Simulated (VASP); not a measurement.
A run of VASP 6.6.1 is set up as follows.

Contents of INCAR:

```
SYSTEM = LiAg2F4
PREC     = Accurate       ! precision mode
ENCUT    = 520            ! plane-wave cutoff, eV
EDIFF    = 1E-6           ! SCF threshold, eV
ISMEAR   = 0              ! smearing method
SIGMA    = 0.02           ! smearing width, eV
LREAL    = .False.        ! projectors in reciprocal space
LASPH    = .True.         ! aspherical terms in the spheres
NELM     = 80             ! most SCF steps
ALGO     = Fast           ! electronic algorithm
ISIF     = 2              ! what is computed and relaxed
LWAVE    = .False.        ! write WAVECAR
LCHARG   = .False.        ! write CHGCAR
```

File KPOINTS:

```
regular mesh
0
Gamma
  7 7 7
  0 0 0
```

Contents of POSCAR:

```
LiAg2F4
1.0
   -2.5993410000      2.5993410000      4.9751830000
    2.5993410000     -2.5993410000      4.9751830000
    2.5993410000      2.5993410000     -4.9751830000
Ag F Li
2 4 1
Cartesian
    0.0000000000      0.0000000000      4.9751830000
    2.5993410000      0.0000000000      2.4875915000
    1.3816511158      0.9862029721      0.8533185122
    1.6131380279     -1.2176898842      4.1218644878
    1.2176898842      1.6131380279      5.8285015122
    0.9862029721      3.8170308842     -0.8533185122
    0.0000000000      0.0000000000      0.0000000000
```

Potentials or basis: VASP PAW LDA potentials, release 64 (Ag, F, Li_sv).

The run is started by

```console
$ cat potpaw_LDA.64/Ag/POTCAR potpaw_LDA.64/F/POTCAR potpaw_LDA.64/Li_sv/POTCAR > POTCAR
$ mpirun -np 1 vasp_std > vasp.out
```

Task: Predict the band gap on the k mesh.

Result: None (metal or under the smearing width).

Task: Predict the largest force.

Result: 0.413 eV/Å.

Forces on the atoms (eV/Å):
```
Ag   0.000  0.000  0.000
Ag   0.000  0.000  0.000
F    0.409 -0.056  0.010
F    0.056  0.409 -0.010
F   -0.409  0.056  0.010
F   -0.056 -0.409 -0.010
Li   0.000  0.000  0.000
```

Caveat: an odd number of electrons without spin polarisation forces a metal; a magnetic or distorted state may lie lower.

Cost: the LDA single point behind this (7 atoms in its input) took 7.2 min (wall time) on one MPI rank of AMD EPYC 9R45 (Zen 5). The host was shared with other jobs, which can slow a run.
